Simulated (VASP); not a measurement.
# YZn (Pm-3m) in VASP: notebook

The runs below take YZn through single point, with r2SCAN.

All numbers are computed with VASP 6.6.1; they aren't measurements. Logs are shortened: lines on timing, memory, paths and dates and some standing lists are left out, and cuts for length are marked.

## Step 1: The structure

Symmetry: Pm-3m, No. 221, cubic system. Conventional cell: a = 3.492 Å, b = 3.492 Å, c = 3.492 Å, α = 90.00°, β = 90.00°, γ = 90.00°. Around Y (site symmetry m-3m) lie 8 Zn at 3.02 Å. Zn (site symmetry m-3m) has 8 Y at 3.02 Å as nearest neighbours.

## Step 2: Single point, r2SCAN

Input file POSCAR:

```
YZn
1.0
    3.4915314500      0.0000000000      0.0000000000
    0.0000000000      3.4915314500      0.0000000000
    0.0000000000      0.0000000000      3.4915314500
Y Zn
1 1
Direct
    0.0000000000      0.0000000000      0.0000000000
    0.5000000000      0.5000000000      0.5000000000
```

Input file INCAR.step1:

```
ALGO = Normal
EDIFF = 1E-4
ENCUT = 520
GGA = PE
ISMEAR = -1
LASPH = T
LCHARG = F
LREAL = F
LWAVE = T
NBANDS = 18
NELM = 60
PREC = Accurate
SIGMA = 0.1
```

Input file INCAR.step2:

```
ALGO = Normal
EDIFF = 1E-6
ENCUT = 520
ISIF = 2
ISMEAR = -1
ISTART = 1
LASPH = T
LCHARG = F
LMIXTAU = T
LREAL = F
LWAVE = F
METAGGA = R2SCAN
NBANDS = 18
NELM = 60
PREC = Accurate
SIGMA = 0.1
```

Input file KPOINTS:

```
k-points
0
Gamma
  9 9 9
```

Potentials or basis: VASP PAW PBE potentials, release 64 (Y_sv, Zn).

On the command line:

```console
$ cat potpaw_PBE.64/Y_sv/POTCAR potpaw_PBE.64/Zn/POTCAR > POTCAR
$ cp INCAR.step1 INCAR
$ mpirun -np 1 vasp_std > vasp.out
$ cp INCAR.step2 INCAR
$ mpirun -np 1 vasp_std > vasp.out
```

OUTCAR:

```text
EDIFF = 1E-6
   ENCUT = 520
   ISIF = 2
   ISMEAR = -1
   ISTART = 1
   LASPH = T
   LREAL = F
   METAGGA = R2SCAN
   NELM = 60
   PREC = Accurate

 ion  position               nearest neighbor table
   1  0.000  0.000  0.000-   2 3.02   2 3.02   2 3.02   2 3.02   2 3.02   2 3.02   2 3.02   2 3.02

   2  0.500  0.500  0.500-   1 3.02   1 3.02   1 3.02   1 3.02   1 3.02   1 3.02   1 3.02   1 3.02

  LATTYP: Found a simple cubic cell.
 ALAT       =     3.4915314500

  Lattice vectors:

 A1 = (   3.4915314500,   0.0000000000,   0.0000000000)
 A2 = (   0.0000000000,   3.4915314500,   0.0000000000)
 A3 = (   0.0000000000,   0.0000000000,   3.4915314500)

Analysis of symmetry for initial positions (statically):
=====================================================================
 Subroutine PRICEL returns:
 Original cell was already a primitive cell.

 Routine SETGRP: Setting up the symmetry group for a
 simple cubic supercell.

 Subroutine GETGRP returns: Found 48 space group operations
 (whereof 48 operations were pure point group operations)
 out of a pool of 48 trial point group operations.

The static configuration has the point symmetry O_h .

Analysis of symmetry for dynamics (positions and initial velocities):
=====================================================================
 Subroutine PRICEL returns:
 Original cell was already a primitive cell.

 Routine SETGRP: Setting up the symmetry group for a
 simple cubic supercell.

 Subroutine GETGRP returns: Found 48 space group operations
 (whereof 48 operations were pure point group operations)
 out of a pool of 48 trial point group operations.

The dynamic configuration has the point symmetry O_h .

 Subroutine INISYM returns: Found 48 space group operations
 (whereof 48 operations are pure point group operations),
 and found     1 'primitive' translations

----------------------------------------------------------------------------------------

                                     Primitive cell

  volume of cell :      42.5645

  direct lattice vectors                    reciprocal lattice vectors
     3.491531450  0.000000000  0.000000000     0.286407273  0.000000000  0.000000000
     0.000000000  3.491531450  0.000000000     0.000000000  0.286407273  0.000000000
     0.000000000  0.000000000  3.491531450     0.000000000  0.000000000  0.286407273

  length of vectors
     3.491531450  3.491531450  3.491531450     0.286407273  0.286407273  0.286407273

  position of ions in fractional coordinates (direct lattice)
     0.000000000  0.000000000  0.000000000
     0.500000000  0.500000000  0.500000000

  ion indices of the primitive-cell ions
   primitive index   ion index
                 1           1
                 2           2

----------------------------------------------------------------------------------------

 KPOINTS: k-points

Automatic generation of k-mesh.
 Grid dimensions read from file:
 generate k-points for:    9    9    9

 Generating k-lattice:

  Cartesian coordinates                     Fractional coordinates (reciprocal lattice)
     0.031823030  0.000000000  0.000000000     0.111111111  0.000000000  0.000000000
     0.000000000  0.031823030  0.000000000     0.000000000  0.111111111  0.000000000
     0.000000000  0.000000000  0.031823030     0.000000000  0.000000000  0.111111111

  Length of vectors
     0.031823030  0.031823030  0.031823030

  Shift w.r.t. Gamma in fractional coordinates (k-lattice)
     0.000000000  0.000000000  0.000000000

 Subroutine IBZKPT returns following result:
 ===========================================

 Found     35 irreducible k-points:

 Following reciprocal coordinates:
            Coordinates               Weight
  0.000000  0.000000  0.000000      1.000000
  0.111111  0.000000  0.000000      6.000000
  0.222222  0.000000  0.000000      6.000000
  0.333333  0.000000  0.000000      6.000000
  0.444444  0.000000  0.000000      6.000000
  0.111111  0.111111  0.000000     12.000000
[... 16 lines left out ...]
  0.333333  0.333333  0.111111     24.000000
  0.444444  0.333333  0.111111     48.000000
 [... further k-points ...]
   k-points           NKPTS =     35   k-points in BZ     NKDIM =     35   number of bands    NBANDS=     18
   number of dos      NEDOS =    301   number of ions     NIONS =      2
   total plane-waves  NPLWV =  21952
   dimension x,y,z NGX =    28 NGY =   28 NGZ =   28
   dimension x,y,z NGXF=    56 NGYF=   56 NGZF=   56
   ions per type =               1   1
   NGX,Y,Z   is equivalent  to a cutoff of  13.33, 13.33, 13.33 a.u.
   NGXF,Y,Z  is equivalent  to a cutoff of  26.66, 26.66, 26.66 a.u.
 SYSTEM =  unknown system
   PREC   = accura    normal or accurate (medium, high low for compatibility)
   ISTART =      1    job   : 0-new  1-cont  2-samecut
   ICHARG =      0    charge: 1-file 2-atom 10-const
   ISPIN  =      1    spin polarized calculation?
   LNONCOLLINEAR =      F non collinear calculations
   LSORBIT =      F    spin-orbit coupling
   LASPH  =      T    aspherical Exc in radial PAW
   ENCUT  =  520.0 eV  38.22 Ry    6.18 a.u.   6.49  6.49  6.49*2*pi/ulx,y,z
   NELM   =     60;   NELMIN=  2; NELMDL=  0     # of ELM steps
   EDIFF  = 0.1E-05   stopping-criterion for ELM
   LREAL  =      F    real-space projection
   EDIFFG = 0.1E-04   stopping-criterion for IOM
   NSW    =      0    number of steps for IOM
   IBRION =     -1    ionic relax: 0-MD 1-quasi-New 2-CG
   NFREE  =      0    steps in history (QN), initial steepest desc. (CG)
   ISIF   =      2    stress and relaxation
   ISYM   =      2    0-nonsym 1-usesym 2-fastsym
   POTIM  = 0.5000    time-step for ionic-motion
   TEBEG  =    0.0;   TEEND  =   0.0 temperature during run
   PSTRESS=    0.0 pullay stress
   NELECT =      23.0000    total number of electrons
   NUPDOWN=      -1.0000    fix difference up-down
   EMIN   =  10.00;   EMAX   =-10.00  energy-range for DOS
   EFERMI =   0.00;   METHOD = LEGACY
   ISMEAR =    -1;   SIGMA  =   0.10  broadening in eV -4-tet -1-fermi 0-gaus
   EFERMI_NEDOS =   21; number of points for ismear=-14 and -15
   IALGO  =     38    algorithm
   IMIX   =      4    mixing-type and parameters
     AMIX     =   0.40;   BMIX     =  1.00
     AMIX_MAG =   1.60;   BMIX_MAG =  1.00
  volume/ion in A,a.u.               =      21.28       143.62
  Fermi-wavevector in a.u.,A,eV,Ry     =   1.333424  2.519805 24.191412  1.778019
  Thomas-Fermi vector in A             =   2.462283
   LORBIT       =      0    0 simple, 1 ext, 2 COOP (PROOUT), +10 PAW based schemes
   METAGGA = R2SCAN    functional components
   LHFCALC =     F    Hartree Fock is set to
   AEXX    =    0.0000 exact exchange contribution
   IVDW    =     0    specifies the selected vdW correction
   LEPSILON=     F    determine dielectric tensor
   LRPA    =     F    only Hartree local field effects (RPA)
 non-spin polarized calculation
  energy-cutoff  :      520.00
  volume of cell :       42.56
 maximum number of plane-waves:      1189
 NGX is ok and might be reduce to    28
   NGX = 13   NGY = 13   NGZ = 13

 number of electron      23.0000021 magnetization

 Free energy of the ion-electron system (eV)
  ---------------------------------------------------
  ext. energy  EPLUGINS =         0.00000000
  ---------------------------------------------------
  free energy    TOTEN  =       -29.98168230 eV

  energy without entropy =      -29.92878461  energy(sigma->0) =      -29.95523345

 E-fermi :   3.5700     XC(G=0): -11.4921

 val. band max:        3.5482878191   @ k =   0.1111   0.0000   0.0000
 cond. band min:       3.5936830193   @ k =   0.1111   0.1111   0.0000
 fundamental gap:      0.0453952002
 Fermi energy:         3.5699605696

 k-point     1 :       0.0000    0.0000    0.0000
  band No.  band energies     occupation
      1     -40.5520      2.00000
      2     -19.7324      2.00000
      3     -19.7324      2.00000
      4     -19.7324      2.00000
      5      -4.0913      2.00000
      6      -3.9567      2.00000
[... 10 lines left out ...]
     17       8.7165      0.00000
     18       8.7165      0.00000

 k-point     2 :       0.1111    0.0000    0.0000
  band No.  band energies     occupation
      1     -40.5481      2.00000
      2     -19.7861      2.00000
      3     -19.7279      2.00000
      4     -19.7279      2.00000
      5      -3.9470      2.00000
      6      -3.9370      2.00000
[... 10 lines left out ...]
     17       9.9377      0.00000
     18       9.9377      0.00000

 k-point     3 :       0.2222    0.0000    0.0000
  band No.  band energies     occupation
      1     -40.5381      2.00000
      2     -19.9194      2.00000
      3     -19.7163      2.00000
      4     -19.7163      2.00000
      5      -3.9224      2.00000
      6      -3.8676      2.00000
[... 10 lines left out ...]
     17      11.3514      0.00000
     18      11.3514      0.00000

 k-point     4 :       0.3333    0.0000    0.0000
  band No.  band energies     occupation
      1     -40.5266      2.00000
      2     -20.0666      2.00000
      3     -19.7031      2.00000
      4     -19.7031      2.00000
      5      -3.8944      2.00000
      6      -3.7962      2.00000
[... 375 lines left out ...]
      4     -19.7252      2.00000
      5      -3.8337      2.00000
      6      -3.8295      2.00000
[... 10 lines left out ...]
     17      11.0508      0.00000
     18      12.9678      0.00000

 k-point    23 :       0.3333    0.3333    0.1111
  band No.  band energies     occupation
      1     -40.4985      2.00000
      2     -20.0164      2.00000
      3     -20.0014      2.00000
      4     -19.7202      2.00000
      5      -3.8569      2.00000
      6      -3.8342      2.00000
[... 10 lines left out ...]
     17      10.2416      0.00000
     18      12.3215      0.00000

 k-point    24 :       0.4444    0.3333    0.1111
  band No.  band energies     occupation
      1     -40.4913      2.00000
      2     -20.0965      2.00000
      3     -19.9941      2.00000
      4     -19.7105      2.00000
      5      -3.8843      2.00000
      6      -3.8388      2.00000
[... 10 lines left out ...]
     17       9.9757      0.00000
     18      12.1234      0.00000

 [... further k-points ...]

------------------------ aborting loop because EDIFF is reached ----------------------------------------

  FORCE on cell =-STRESS in cart. coord.  units (eV):
  Direction    XX          YY          ZZ          XY          YZ          ZX
  --------------------------------------------------------------------------------------
  -------------------------------------------------------------------------------------
  Total        1.2554316      1.2554316      1.2554316      0.0000000      0.0000000     -0.0000000
  in kB       47.2558685     47.2558685     47.2558685      0.0000000      0.0000000     -0.0000000
  external PRESSURE =      47.2558685 kB  Pullay stress =       0.0000000 kB

 VOLUME and BASIS-vectors are now :
 -----------------------------------------------------------------------------
  energy-cutoff  :      520.00
  volume of cell :       42.56
      direct lattice vectors                 reciprocal lattice vectors
     3.491531450  0.000000000  0.000000000     0.286407273  0.000000000  0.000000000
     0.000000000  3.491531450  0.000000000     0.000000000  0.286407273  0.000000000
     0.000000000  0.000000000  3.491531450     0.000000000  0.000000000  0.286407273

 POSITION                                       TOTAL-FORCE (eV/Angst)
 -----------------------------------------------------------------------------------
      0.00000      0.00000      0.00000         0.000000      0.000000      0.000000
      1.74577      1.74577      1.74577         0.000000      0.000000      0.000000
 -----------------------------------------------------------------------------------
    total drift:                                0.000000      0.000000      0.000000

  FREE ENERGIE OF THE ION-ELECTRON SYSTEM (eV)
  ---------------------------------------------------
  free  energy   TOTEN  =       -29.9816822975 eV

  energy  without entropy=      -29.9287846071  energy(sigma->0) =      -29.95523345
```

Wall time 56 s (1 thread of Intel Xeon Platinum 8559C (Emerald Rapids), shared host); peak memory 0.2 GiB.

What came out:

| Item | Value |
| --- | --- |
| Free energy | -29.9817 eV |
| Pressure | 4.7 GPa |
| Band gap on the k mesh | none (metal or under the smearing width) |

Caveat: the PAW data sets were made with another functional, which shifts forces and pressure a little.

## Step 3: Single point, r2SCAN

This run uses another cell than the first one, of 21.74 Å³/atom, 1.021 times its volume.

Input file POSCAR:

```
YZn
1.0
    3.5161205100      0.0000000000      0.0000000000
    0.0000000000      3.5161205100      0.0000000000
    0.0000000000      0.0000000000      3.5161205100
Y Zn
1 1
Direct
    0.0000000000      0.0000000000      0.0000000000
    0.5000000000      0.5000000000      0.5000000000
```

Input file INCAR.step1:

```
SYSTEM = YZn
  ALGO = Normal
  EDIFF = 1E-4
  ENCUT = 520
  GGA = PE
  ISMEAR = -1
  LASPH = .True.
  LCHARG = .False.
  LREAL = .False.
  LWAVE = .True.
  NBANDS = 18
  NELM = 60
  PREC = Accurate
  SIGMA = 0.1
```

Input file INCAR.step2:

```
SYSTEM = YZn
  ALGO = Normal
  EDIFF = 1E-6
  ENCUT = 520
  ISIF = 2
  ISMEAR = -1
  ISTART = 1
  LASPH = .True.
  LCHARG = .True.
  LELF = .True.
  LMIXTAU = .True.
  LREAL = .False.
  LVHAR = .True.
  LWAVE = .False.
  METAGGA = R2SCAN
  NBANDS = 18
  NELM = 60
  PREC = Accurate
  SIGMA = 0.1
```

Input file KPOINTS:

```
k-points
0
Gamma
  9 9 9
  0 0 0
```

Potentials or basis: VASP PAW PBE potentials, release 64 (Y_sv, Zn).

On the command line:

```console
$ cat potpaw_PBE.64/Y_sv/POTCAR potpaw_PBE.64/Zn/POTCAR > POTCAR
$ cp INCAR.step1 INCAR
$ mpirun -np 1 vasp_std > vasp.out
$ cp INCAR.step2 INCAR
$ mpirun -np 1 vasp_std > vasp.out
```

Run time: 60 s. Hardware: 1 thread of Intel Xeon Platinum 8559C (Emerald Rapids), shared host; peak memory 0.19 GiB.

It converged, with:

```
Free energy            : -30.0034 eV
Pressure               : 3.0 GPa
Band gap on the k mesh : none (metal or under the smearing width)
```

Levels at points of the mesh, in eV from the Fermi level:
```tsv
k point	band 7	band 8	band 9	band 10	band 11	band 12	band 13	band 14	band 15	band 16
(0.00, 0.00, 0.00)	-7.48	-7.23	-7.23	-7.23	0.06	0.06	4.78	4.78	4.78	5.06
```

Caveat: the PAW data sets were made with another functional, which shifts forces and pressure a little.

(Part 1 of 2 ends here.)
